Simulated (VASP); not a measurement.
# SnS: what each functional gives, and what it costs, part 2 of 3

Which functional reproduces the measured band gap of SnS, and what does it cost? LASPH is on for some levels and off for others; the table marks which. The start is a cell from a database of measured crystal structures.

VASP 6.6.1, plane waves and PAW; the level of theory is named at each step.

So far, least gap on mesh and path (eV): step 2 (bands, level LDA, k 2×4×3) 0.720; step 3 (bands, level PBEsol, k 2×4×3) 0.708; step 4 (bands, level PBE, k 2×4×3) 0.766; step 5 (bands, level TB-mBJ, k 2×4×3) 1.09.

### 6. Bands with AM05, k 2×4×3

This step: AM05; plane waves and PAW (Sn_d, S) (VASP 6.6.1).

AM05 is built from the electron gas and the surface model, and does well on lattice constants.

INCAR

```
SYSTEM = SnS
PREC = Accurate
ENCUT = 400
EDIFF = 1E-06
NELM = 100
ISMEAR = 0
SIGMA = 0.02
LREAL = .FALSE.
ALGO = Normal
GGA = AM
NBANDS = 61
LORBIT = 11
LWAVE = .FALSE.
LCHARG = .FALSE.
KPAR = 2
NCORE = 4
```

POSCAR

```
SnS
1.0
   11.2000000000      0.0000000000      0.0000000000
    0.0000000000      3.9870000000      0.0000000000
    0.0000000000      0.0000000000      4.3340000000
Sn S
4 4
Direct
    0.1194000000      0.2500000000      0.1198000000
    0.3806000000      0.7500000000      0.6198000000
    0.6194000000      0.2500000000      0.3802000000
    0.8806000000      0.7500000000      0.8802000000
    0.8508000000      0.2500000000      0.4793000000
    0.6492000000      0.7500000000      0.9793000000
    0.3508000000      0.2500000000      0.0207000000
    0.1492000000      0.7500000000      0.5207000000
```

KPOINTS

```
Automatic mesh
0
Gamma
2 4 3
0 0 0
```

KPOINTS_OPT

```
Line mode
12
Line-mode
Reciprocal
  0.00000000   0.00000000   0.00000000 GAMMA
  0.00000000   0.50000000   0.00000000 X

  0.00000000   0.50000000   0.00000000 X
  0.00000000   0.50000000   0.50000000 S

  0.00000000   0.50000000   0.50000000 S
  0.00000000   0.00000000   0.50000000 Y

  0.00000000   0.00000000   0.50000000 Y
  0.00000000   0.00000000   0.00000000 GAMMA

  0.00000000   0.00000000   0.00000000 GAMMA
  0.50000000   0.00000000   0.00000000 Z

  0.50000000   0.00000000   0.00000000 Z
  0.50000000   0.50000000   0.00000000 U

  0.50000000   0.50000000   0.00000000 U
  0.50000000   0.50000000   0.50000000 R

  0.50000000   0.50000000   0.50000000 R
  0.50000000   0.00000000   0.50000000 T

  0.50000000   0.00000000   0.50000000 T
  0.50000000   0.00000000   0.00000000 Z

  0.00000000   0.00000000   0.50000000 Y
  0.50000000   0.00000000   0.50000000 T

  0.50000000   0.50000000   0.00000000 U
  0.00000000   0.50000000   0.00000000 X

  0.00000000   0.50000000   0.50000000 S
  0.50000000   0.50000000   0.50000000 R
```

Potentials, in the order of the species: Sn_d and S (PBE family, release 64).

The run is started by

```sh
$ mpirun -np 8 vasp_std
```

The job ended after 72 s (8 MPI ranks of AMD EPYC 9R45, shared host; peak memory 1.4 GiB; 9.3 min of CPU time).

Electronic bands along the path, in eV, zero at the valence-band top; v1 is the highest filled band, c1 the lowest empty one:

| point | v4 | v3 | v2 | v1 | c1 | c2 | c3 | c4 |
| --- | --- | --- | --- | --- | --- | --- | --- | --- |
| Γ | -1.91 | -1.20 | -0.79 | -0.54 | 0.88 | 2.87 | 2.91 | 2.99 |
| 0.45 of the way | -1.80 | -0.82 | -0.75 | -0.36 | 1.29 | 1.35 | 2.64 | 2.80 |
| X | -1.03 | -1.03 | -0.94 | -0.94 | 1.22 | 1.22 | 1.63 | 1.63 |
| 0.45 of the way | -2.12 | -2.12 | -0.86 | -0.86 | 1.26 | 1.26 | 2.71 | 2.71 |
| S | -2.42 | -2.42 | -1.47 | -1.47 | 2.77 | 2.77 | 2.96 | 2.96 |
| 0.55 of the way | -1.41 | -1.41 | -0.84 | -0.84 | 1.53 | 1.53 | 2.91 | 2.91 |
| Y | -0.99 | -0.99 | -0.11 | -0.11 | 1.46 | 1.46 | 1.96 | 1.96 |
| 0.45 of the way | -1.40 | -0.98 | -0.59 | -0.19 | 1.32 | 1.44 | 2.26 | 2.46 |
| Γ | -1.91 | -1.20 | -0.79 | -0.54 | 0.88 | 2.87 | 2.91 | 2.99 |
| 0.55 of the way | -1.98 | -1.81 | -0.72 | -0.56 | 1.68 | 2.66 | 2.73 | 3.10 |
| Z | -2.13 | -2.13 | -0.62 | -0.62 | 2.60 | 2.60 | 2.66 | 2.66 |
| 0.55 of the way | -1.63 | -1.63 | -0.53 | -0.53 | 1.60 | 1.60 | 2.60 | 2.60 |
| U | -1.10 | -1.10 | -1.10 | -1.10 | 1.60 | 1.60 | 1.60 | 1.60 |
| 0.45 of the way | -1.54 | -1.54 | -1.54 | -1.54 | 2.28 | 2.28 | 2.28 | 2.28 |
| R | -1.66 | -1.66 | -1.66 | -1.66 | 2.60 | 2.60 | 2.60 | 2.60 |
| 0.55 of the way | -1.59 | -1.59 | -1.18 | -1.18 | 2.47 | 2.47 | 2.96 | 2.96 |
| T | -0.78 | -0.78 | -0.07 | -0.07 | 1.41 | 1.41 | 1.90 | 1.90 |
| 0.45 of the way | -1.14 | -1.14 | -0.67 | -0.67 | 1.91 | 1.91 | 2.73 | 2.73 |
| Z | -2.13 | -2.13 | -0.62 | -0.62 | 2.60 | 2.60 | 2.66 | 2.66 |
| jump to Y | -0.99 | -0.99 | -0.11 | -0.11 | 1.46 | 1.46 | 1.96 | 1.96 |
| 0.55 of the way | -0.85 | -0.85 | -0.08 | -0.08 | 1.40 | 1.40 | 1.95 | 1.95 |
| T | -0.78 | -0.78 | -0.07 | -0.07 | 1.41 | 1.41 | 1.90 | 1.90 |
| jump to U | -1.10 | -1.10 | -1.10 | -1.10 | 1.60 | 1.60 | 1.60 | 1.60 |
| 0.55 of the way | -1.09 | -1.09 | -0.99 | -0.99 | 1.33 | 1.33 | 1.69 | 1.69 |
| X | -1.03 | -1.03 | -0.94 | -0.94 | 1.22 | 1.22 | 1.63 | 1.63 |
| jump to S | -2.42 | -2.42 | -1.47 | -1.47 | 2.77 | 2.77 | 2.96 | 2.96 |

Of the projections kept (Sn, S), the largest for each band there; the rest of the weight can lie on other orbitals:

| point | v4 | v3 | v2 | v1 | c1 | c2 | c3 | c4 |
| --- | --- | --- | --- | --- | --- | --- | --- | --- |
| Γ | S 0.84 | S 0.56 | S 0.72 | S 0.68 | Sn 0.92 | Sn 0.76 | Sn 0.73 | Sn 0.73 |
| X | Sn 0.54 | Sn 0.54 | Sn 0.54 | Sn 0.54 | Sn 0.73 | Sn 0.73 | Sn 0.61 | Sn 0.61 |
| S | S 0.51 | S 0.51 | S 0.64 | S 0.64 | Sn 0.68 | Sn 0.68 | Sn 0.52 | Sn 0.52 |
| Y | S 0.55 | S 0.55 | Sn 0.58 | Sn 0.58 | Sn 0.71 | Sn 0.71 | Sn 0.57 | Sn 0.57 |
| Γ | S 0.84 | S 0.56 | S 0.72 | S 0.68 | Sn 0.92 | Sn 0.76 | Sn 0.73 | Sn 0.73 |
| Z | S 0.82 | S 0.82 | S 0.71 | S 0.71 | Sn 0.70 | Sn 0.70 | Sn 0.77 | Sn 0.77 |

The gap is 0.74 eV, indirect. Against LDA that is +0.02 eV; the cost is about the same.

### 7. Starting orbitals for the hybrid

This step: PBE; plane waves and PAW (Sn_d, S) (VASP 6.6.1).

A hybrid converges badly from random orbitals, so a cheap semilocal run writes a WAVECAR on the same mesh first.

INCAR

```
SYSTEM = SnS
PREC = Accurate
ENCUT = 400
EDIFF = 1E-05
NELM = 100
ISMEAR = 0
SIGMA = 0.02
LREAL = .FALSE.
ALGO = Normal
GGA = PE
NBANDS = 49
LORBIT = 11
LWAVE = .TRUE.
LCHARG = .FALSE.
KPAR = 2
NCORE = 4
```

POSCAR is that of step 6.

KPOINTS is that of step 6.

The run is started by

```sh
$ mpirun -np 8 vasp_std
```

Wall time 6.2 s (8 MPI ranks); peak memory 1.2 GiB; 45 s of CPU time.

The gap is read on the k-mesh alone, so it is an upper bound where the band edges lie off the mesh.

A gap read on the k-mesh alone can miss the band edges.

This step gave:

| Item | Value |
| --- | --- |
| SCF cycles | 12 |
| bands | 49 |
| free energy (TOTEN) | -35.43 eV |
| Fermi energy | 6.278 eV |
| pressure | 2.198 GPa |
| valence top at k | 0, 0, 0.3333 |
| conduction bottom at k | 0, 0, 0 |
| least direct gap at k | 0, 0, 0.3333 |
| gap on the k-mesh | 1.033 eV |
| least direct gap on the k-mesh | 1.280 eV |

Force by atom:

| atom | x (eV/Å) | y (eV/Å) | z (eV/Å) | size |
| --- | --- | --- | --- | --- |
| Sn1 | -0.124 | 0.000 | -0.052 | 0.134 |
| Sn2 | 0.124 | 0.000 | -0.052 | 0.134 |
| Sn3 | -0.124 | 0.000 | 0.052 | 0.134 |
| Sn4 | 0.124 | 0.000 | 0.052 | 0.134 |
| S5 | 0.192 | 0.000 | -0.047 | 0.197 |
| S6 | -0.192 | 0.000 | -0.047 | 0.197 |
| S7 | 0.192 | 0.000 | 0.047 | 0.197 |
| S8 | -0.192 | 0.000 | 0.047 | 0.197 |

### 8. Bands with HSE06, k 2×4×3

This step: HSE06; plane waves and PAW (Sn_d, S) (VASP 6.6.1).

HSE06 mixes in a quarter of exact exchange at short range, at far higher cost; in semiconductors this cures much of the gap error, while metals seldom gain.

INCAR

```
SYSTEM = SnS
PREC = Accurate
ENCUT = 400
EDIFF = 1E-06
NELM = 100
ISMEAR = 0
SIGMA = 0.02
LREAL = .FALSE.
ALGO = Normal
LHFCALC = .TRUE.
AEXX = 0.25
GGA = PE
HFSCREEN = 0.2
LASPH = .TRUE.
NBANDS = 49
PRECFOCK = Fast
LORBIT = 11
LWAVE = .FALSE.
LCHARG = .FALSE.
KPAR = 2
```

POSCAR is that of step 7.

KPOINTS is that of step 7.

KPOINTS_OPT, as its differences from that of step 6:

```diff
@@ -1,3 +1,3 @@
 Line mode
-12
+6
 Line-mode
```

The WAVECAR or CHGCAR of an earlier step is read.

The run is started by

```sh
$ mpirun -np 8 vasp_std
```

The job ended after 42 min (8 MPI ranks; peak memory 3.2 GiB; 5.6 h of CPU time).

The k-mesh is coarse for exact exchange; levels may shift by about 0.1 eV on a finer one.

The electronic bands at the labelled points (eV, zero at the valence-band top; v1 is the highest filled band, c1 the lowest empty one):

| point | v4 | v3 | v2 | v1 | c1 | c2 | c3 | c4 |
| --- | --- | --- | --- | --- | --- | --- | --- | --- |
| Γ | -2.35 | -1.41 | -1.08 | -0.72 | 1.33 | 3.42 | 3.49 | 3.62 |
| 0.40 of the way | -2.22 | -1.10 | -0.86 | -0.57 | 1.70 | 2.11 | 3.45 | 3.53 |
| X | -1.19 | -1.19 | -1.14 | -1.14 | 1.67 | 1.67 | 2.13 | 2.13 |
| 0.40 of the way | -2.31 | -2.31 | -0.99 | -0.99 | 1.61 | 1.61 | 3.00 | 3.00 |
| S | -2.81 | -2.81 | -1.80 | -1.80 | 3.35 | 3.35 | 3.54 | 3.54 |
| 0.60 of the way | -1.44 | -1.44 | -0.93 | -0.93 | 1.97 | 1.97 | 3.20 | 3.20 |
| Y | -1.16 | -1.16 | -0.05 | -0.05 | 1.92 | 1.92 | 2.42 | 2.42 |
| 0.40 of the way | -1.72 | -0.97 | -0.69 | -0.18 | 1.68 | 2.10 | 2.57 | 2.88 |
| Γ | -2.35 | -1.41 | -1.08 | -0.72 | 1.33 | 3.42 | 3.49 | 3.62 |
| 0.60 of the way | -2.44 | -2.21 | -0.95 | -0.77 | 2.30 | 3.19 | 3.27 | 3.71 |
| Z | -2.59 | -2.59 | -0.84 | -0.84 | 3.15 | 3.15 | 3.23 | 3.23 |
| 0.60 of the way | -1.89 | -1.89 | -0.64 | -0.64 | 1.88 | 1.88 | 3.07 | 3.07 |
| U | -1.27 | -1.27 | -1.27 | -1.27 | 2.08 | 2.08 | 2.08 | 2.08 |
| 0.40 of the way | -1.72 | -1.72 | -1.72 | -1.72 | 2.63 | 2.63 | 2.63 | 2.63 |
| R | -2.01 | -2.01 | -2.01 | -2.01 | 3.15 | 3.15 | 3.15 | 3.15 |
| 0.60 of the way | -1.53 | -1.53 | -1.34 | -1.34 | 3.02 | 3.02 | 3.30 | 3.30 |
| T | -0.99 | -0.99 | -0.03 | -0.03 | 1.87 | 1.87 | 2.39 | 2.39 |
| 0.40 of the way | -1.31 | -1.31 | -0.68 | -0.68 | 2.31 | 2.31 | 3.17 | 3.17 |
| Z | -2.59 | -2.59 | -0.84 | -0.84 | 3.15 | 3.15 | 3.23 | 3.23 |
| jump to Y | -1.16 | -1.16 | -0.05 | -0.05 | 1.92 | 1.92 | 2.42 | 2.42 |
| 0.60 of the way | -1.04 | -1.04 | -0.03 | -0.03 | 1.86 | 1.86 | 2.42 | 2.42 |
| T | -0.99 | -0.99 | -0.03 | -0.03 | 1.87 | 1.87 | 2.39 | 2.39 |
| jump to U | -1.27 | -1.27 | -1.27 | -1.27 | 2.08 | 2.08 | 2.08 | 2.08 |
| 0.60 of the way | -1.24 | -1.24 | -1.17 | -1.17 | 1.76 | 1.76 | 2.19 | 2.19 |
| X | -1.19 | -1.19 | -1.14 | -1.14 | 1.67 | 1.67 | 2.13 | 2.13 |
| jump to S | -2.81 | -2.81 | -1.80 | -1.80 | 3.35 | 3.35 | 3.54 | 3.54 |

Of the projections kept (Sn, S), the largest for each band there; the rest of the weight can lie on other orbitals:

| point | v4 | v3 | v2 | v1 | c1 | c2 | c3 | c4 |
| --- | --- | --- | --- | --- | --- | --- | --- | --- |
| Γ | S 0.84 | Sn 0.50 | S 0.70 | S 0.64 | Sn 0.92 | Sn 0.79 | Sn 0.75 | Sn 0.74 |
| X | Sn 0.58 | Sn 0.58 | Sn 0.56 | Sn 0.56 | Sn 0.75 | Sn 0.75 | Sn 0.64 | Sn 0.64 |
| S | Sn 0.51 | Sn 0.51 | S 0.60 | S 0.60 | Sn 0.69 | Sn 0.69 | Sn 0.55 | Sn 0.55 |
| Y | S 0.57 | S 0.57 | Sn 0.62 | Sn 0.62 | Sn 0.75 | Sn 0.75 | Sn 0.59 | Sn 0.59 |
| Γ | S 0.84 | Sn 0.50 | S 0.70 | S 0.64 | Sn 0.92 | Sn 0.79 | Sn 0.75 | Sn 0.74 |
| Z | S 0.82 | S 0.82 | S 0.67 | S 0.67 | Sn 0.74 | Sn 0.74 | Sn 0.77 | Sn 0.77 |

The gap is 1.22 eV, indirect. Against LDA that is +0.50 eV; this run took 36 times the core time, on fewer points of the path.

### 9. Bands with B3LYP, k 2×4×3

This step: B3LYP; plane waves and PAW (Sn_d, S) (VASP 6.6.1).

B3LYP, with a fifth of exact exchange, was fitted to molecules.

INCAR, as its differences from that of step 8:

```diff
@@ -10,5 +10,7 @@
 LHFCALC = .TRUE.
-AEXX = 0.25
-GGA = PE
-HFSCREEN = 0.2
+AEXX = 0.2
+GGA = B3
+AGGAX = 0.72
+AGGAC = 0.81
+ALDAC = 0.19
 LASPH = .TRUE.
@@ -16,2 +18,3 @@
 PRECFOCK = Fast
+HFRCUT = -1
 LORBIT = 11
```

POSCAR is that of step 8.

KPOINTS is that of step 8.

KPOINTS_OPT is that of step 8.

The run is started by

```sh
$ mpirun -np 8 vasp_std
```

Wall time 43 min (8 MPI ranks); peak memory 2.5 GiB; 5.7 h of CPU time.

The k-mesh is coarse for unscreened exact exchange, which converges slowly with it.

The electronic bands at the labelled points (eV, zero at the valence-band top; v1 is the highest filled band, c1 the lowest empty one):

| point | v4 | v3 | v2 | v1 | c1 | c2 | c3 | c4 |
| --- | --- | --- | --- | --- | --- | --- | --- | --- |
| Γ | -2.27 | -1.40 | -1.07 | -0.74 | 1.84 | 4.09 | 4.10 | 4.13 |
| 0.40 of the way | -2.16 | -1.07 | -0.89 | -0.64 | 2.19 | 2.68 | 3.92 | 4.08 |
| X | -1.16 | -1.16 | -1.15 | -1.15 | 2.26 | 2.26 | 2.60 | 2.60 |
| 0.40 of the way | -2.20 | -2.20 | -0.93 | -0.93 | 2.07 | 2.07 | 3.49 | 3.49 |
| S | -2.74 | -2.74 | -1.72 | -1.72 | 3.81 | 3.81 | 4.02 | 4.02 |
| 0.60 of the way | -1.38 | -1.38 | -0.90 | -0.90 | 2.45 | 2.45 | 3.66 | 3.66 |
| Y | -1.04 | -1.04 | -0.01 | -0.01 | 2.32 | 2.32 | 2.85 | 2.85 |
| 0.40 of the way | -1.67 | -0.99 | -0.70 | -0.24 | 2.21 | 2.57 | 3.09 | 3.33 |
| Γ | -2.27 | -1.40 | -1.07 | -0.74 | 1.84 | 4.09 | 4.10 | 4.13 |
| 0.60 of the way | -2.35 | -2.15 | -0.94 | -0.77 | 2.77 | 3.83 | 3.91 | 4.19 |
| Z | -2.49 | -2.49 | -0.84 | -0.84 | 3.67 | 3.67 | 3.82 | 3.82 |
| 0.60 of the way | -1.86 | -1.86 | -0.66 | -0.66 | 2.42 | 2.42 | 3.58 | 3.58 |
| U | -1.27 | -1.27 | -1.27 | -1.27 | 2.61 | 2.61 | 2.61 | 2.61 |
| 0.40 of the way | -1.63 | -1.63 | -1.63 | -1.63 | 3.08 | 3.08 | 3.08 | 3.08 |
| R | -1.95 | -1.95 | -1.95 | -1.95 | 3.68 | 3.68 | 3.68 | 3.68 |
| 0.60 of the way | -1.49 | -1.49 | -1.26 | -1.26 | 3.46 | 3.46 | 3.74 | 3.74 |
| T | -0.88 | -0.88 | 0.00 | 0.00 | 2.29 | 2.29 | 2.87 | 2.87 |
| 0.40 of the way | -1.29 | -1.29 | -0.72 | -0.72 | 2.83 | 2.83 | 3.68 | 3.68 |
| Z | -2.49 | -2.49 | -0.84 | -0.84 | 3.67 | 3.67 | 3.82 | 3.82 |
| jump to Y | -1.04 | -1.04 | -0.01 | -0.01 | 2.32 | 2.32 | 2.85 | 2.85 |
| 0.60 of the way | -0.92 | -0.92 | 0.00 | 0.00 | 2.28 | 2.28 | 2.89 | 2.89 |
| T | -0.88 | -0.88 | 0.00 | 0.00 | 2.29 | 2.29 | 2.87 | 2.87 |
| jump to U | -1.27 | -1.27 | -1.27 | -1.27 | 2.61 | 2.61 | 2.61 | 2.61 |
| 0.60 of the way | -1.22 | -1.22 | -1.18 | -1.18 | 2.34 | 2.34 | 2.66 | 2.66 |
| X | -1.16 | -1.16 | -1.15 | -1.15 | 2.26 | 2.26 | 2.60 | 2.60 |
| jump to S | -2.74 | -2.74 | -1.72 | -1.72 | 3.81 | 3.81 | 4.02 | 4.02 |

Of the projections kept (Sn, S), the largest for each band there; the rest of the weight can lie on other orbitals:

| point | v4 | v3 | v2 | v1 | c1 | c2 | c3 | c4 |
| --- | --- | --- | --- | --- | --- | --- | --- | --- |
| Γ | S 0.84 | S 0.53 | S 0.71 | S 0.66 | Sn 0.92 | Sn 0.78 | Sn 0.74 | Sn 0.75 |
| X | Sn 0.57 | Sn 0.57 | Sn 0.55 | Sn 0.55 | Sn 0.75 | Sn 0.75 | Sn 0.64 | Sn 0.64 |
| S | S 0.51 | S 0.51 | S 0.62 | S 0.62 | Sn 0.70 | Sn 0.70 | Sn 0.56 | Sn 0.56 |
| Y | S 0.59 | S 0.59 | Sn 0.59 | Sn 0.59 | Sn 0.77 | Sn 0.77 | Sn 0.61 | Sn 0.61 |
| Γ | S 0.84 | S 0.53 | S 0.71 | S 0.66 | Sn 0.92 | Sn 0.78 | Sn 0.74 | Sn 0.75 |
| Z | S 0.82 | S 0.82 | S 0.68 | S 0.68 | Sn 0.72 | Sn 0.72 | Sn 0.82 | Sn 0.82 |

The gap is 1.75 eV, indirect. Against LDA that is +1.03 eV; this run took 37 times the core time, on fewer points of the path.

### 10. Dielectric constant for the exchange share

This step: PBE; plane waves and PAW (Sn_d, S) (VASP 6.6.1).

A dielectric-dependent hybrid needs the dielectric constant, which this PBE response run is meant to supply.

INCAR

```
SYSTEM = SnS
PREC = Accurate
ENCUT = 400
EDIFF = 1E-08
NELM = 100
ISMEAR = 0
SIGMA = 0.01
LREAL = .FALSE.
ALGO = Normal
GGA = PE
NBANDS = 49
LORBIT = 11
LWAVE = .FALSE.
LCHARG = .FALSE.
KPAR = 8
LEPSILON = .TRUE.
```

POSCAR is that of step 9.

KPOINTS

```
Automatic mesh
0
Gamma
4 10 10
0 0 0
```

The run is started by

```sh
$ mpirun -np 8 vasp_std
```

The job ended after 11 min (8 MPI ranks).

The run was cut off at its time limit.

More ranks or a longer limit would be the way on.

### 11. Bands with PBE + SOC

This step: PBE, spin-orbit coupling; plane waves and PAW (Sn_d, S) (VASP 6.6.1).

Spin-orbit coupling needs spinors and the noncollinear program, where each band holds one electron.

INCAR

```
SYSTEM = SnS
PREC = Accurate
ENCUT = 400
EDIFF = 1E-06
NELM = 100
ISMEAR = 0
SIGMA = 0.02
LREAL = .FALSE.
ALGO = Normal
GGA = PE
LNONCOLLINEAR = .TRUE.
MAGMOM = 0 0 0 0 0 0 0 0 0 0 0 0 0 0 0 0 0 0 0 0 0 0 0 0
NBANDS = 98
GGA_COMPAT = .FALSE.
LASPH = .TRUE.
LSORBIT = .TRUE.
LORBIT = 11
LWAVE = .FALSE.
LCHARG = .FALSE.
KPAR = 4
NCORE = 2
```

POSCAR is that of step 10.

KPOINTS

```
Automatic mesh
0
Gamma
2 5 4
0 0 0
```

KPOINTS_OPT, as its differences from that of step 9:

```diff
@@ -1,3 +1,3 @@
 Line mode
-6
+12
 Line-mode
```

The run is started by

```sh
$ mpirun -np 8 vasp_ncl
```

It took 4.4 min on 8 MPI ranks; peak memory 4.3 GiB; 35 min of CPU time.

LASPH is switched on together with spin-orbit coupling, so the change from the scalar run holds both.

Electronic bands along the path, in eV, zero at the valence-band top; v1 is the highest filled band, c1 the lowest empty one:

| point | v4 | v3 | v2 | v1 | c1 | c2 | c3 | c4 |
| --- | --- | --- | --- | --- | --- | --- | --- | --- |
| Γ | -0.82 | -0.82 | -0.55 | -0.55 | 0.90 | 0.90 | 2.90 | 2.90 |
| 0.45 of the way | -0.76 | -0.76 | -0.36 | -0.36 | 1.22 | 1.22 | 1.46 | 1.46 |
| X | -0.93 | -0.93 | -0.93 | -0.93 | 1.23 | 1.23 | 1.23 | 1.23 |
| 0.45 of the way | -0.90 | -0.90 | -0.84 | -0.84 | 1.21 | 1.21 | 1.35 | 1.35 |
| S | -1.48 | -1.48 | -1.48 | -1.48 | 2.75 | 2.75 | 2.75 | 2.75 |
| 0.55 of the way | -0.89 | -0.89 | -0.82 | -0.82 | 1.47 | 1.47 | 1.62 | 1.62 |
| Y | -0.11 | -0.11 | -0.11 | -0.11 | 1.44 | 1.44 | 1.44 | 1.44 |
| 0.45 of the way | -0.60 | -0.60 | -0.21 | -0.21 | 1.27 | 1.27 | 1.51 | 1.51 |
| Γ | -0.82 | -0.82 | -0.55 | -0.55 | 0.90 | 0.90 | 2.90 | 2.90 |
| 0.55 of the way | -0.74 | -0.74 | -0.58 | -0.58 | 1.68 | 1.68 | 2.69 | 2.69 |
| Z | -0.64 | -0.64 | -0.64 | -0.64 | 2.60 | 2.60 | 2.60 | 2.60 |
| 0.55 of the way | -0.54 | -0.54 | -0.53 | -0.53 | 1.60 | 1.60 | 1.60 | 1.60 |
| U | -1.09 | -1.09 | -1.09 | -1.09 | 1.58 | 1.58 | 1.58 | 1.58 |
| 0.45 of the way | -1.54 | -1.54 | -1.51 | -1.51 | 2.20 | 2.20 | 2.29 | 2.29 |
| R | -1.66 | -1.66 | -1.66 | -1.66 | 2.57 | 2.57 | 2.57 | 2.57 |
| 0.55 of the way | -1.19 | -1.19 | -1.19 | -1.19 | 2.45 | 2.45 | 2.45 | 2.45 |
| T | -0.06 | -0.06 | -0.06 | -0.06 | 1.40 | 1.40 | 1.40 | 1.40 |
| 0.45 of the way | -0.69 | -0.69 | -0.69 | -0.69 | 1.90 | 1.90 | 1.90 | 1.90 |
| Z | -0.64 | -0.64 | -0.64 | -0.64 | 2.60 | 2.60 | 2.60 | 2.60 |
| jump to Y | -0.11 | -0.11 | -0.11 | -0.11 | 1.44 | 1.44 | 1.44 | 1.44 |
| 0.55 of the way | -0.08 | -0.08 | -0.08 | -0.08 | 1.40 | 1.40 | 1.40 | 1.40 |
| T | -0.06 | -0.06 | -0.06 | -0.06 | 1.40 | 1.40 | 1.40 | 1.40 |
| jump to U | -1.09 | -1.09 | -1.09 | -1.09 | 1.58 | 1.58 | 1.58 | 1.58 |
| 0.55 of the way | -0.99 | -0.99 | -0.99 | -0.99 | 1.34 | 1.34 | 1.34 | 1.34 |
| X | -0.93 | -0.93 | -0.93 | -0.93 | 1.23 | 1.23 | 1.23 | 1.23 |
| jump to S | -1.48 | -1.48 | -1.48 | -1.48 | 2.75 | 2.75 | 2.75 | 2.75 |

Of the projections kept (Sn, S), the largest for each band there; the rest of the weight can lie on other orbitals:

| point | v4 | v3 | v2 | v1 | c1 | c2 | c3 | c4 |
| --- | --- | --- | --- | --- | --- | --- | --- | --- |
| Γ | S 0.72 | S 0.72 | S 0.68 | S 0.68 | Sn 0.91 | Sn 0.91 | Sn 0.76 | Sn 0.76 |
| X | Sn 0.53 | Sn 0.53 | Sn 0.53 | Sn 0.53 | Sn 0.73 | Sn 0.73 | Sn 0.73 | Sn 0.73 |
| S | S 0.64 | S 0.64 | S 0.64 | S 0.64 | Sn 0.66 | Sn 0.66 | Sn 0.66 | Sn 0.66 |
| Y | Sn 0.58 | Sn 0.58 | Sn 0.58 | Sn 0.58 | Sn 0.72 | Sn 0.72 | Sn 0.72 | Sn 0.72 |
| Γ | S 0.72 | S 0.72 | S 0.68 | S 0.68 | Sn 0.91 | Sn 0.91 | Sn 0.76 | Sn 0.76 |
| Z | S 0.71 | S 0.71 | S 0.71 | S 0.71 | Sn 0.69 | Sn 0.69 | Sn 0.69 | Sn 0.69 |

The gap is 0.75 eV, indirect. Against PBE that is -0.01 eV, on another mesh; this run took 4.0 times the core time. The gap lies -0.34 eV from the measured 1.09 eV.

[end of part 2 of 3]

[Lines on the potential files, build, host, timing and source positions are cut from VASP's logs without a mark.]

[Logs are printed without paths, hosts, clocks, repeated set-up lines and the standing remarks that a program may print on its own settings, such as how far it seeks lower states.]

[Hosts, paths, dates, database ids (printed as entryN), source tags and the programs' standing remarks are cut or masked in the printed files.]

[A measured line is paired with the nearest computed mode of its activity, which favours agreement.]

[In band tables of VASP the shares of atoms and orbitals are scaled to a sum of 1 inside the atoms' spheres.]
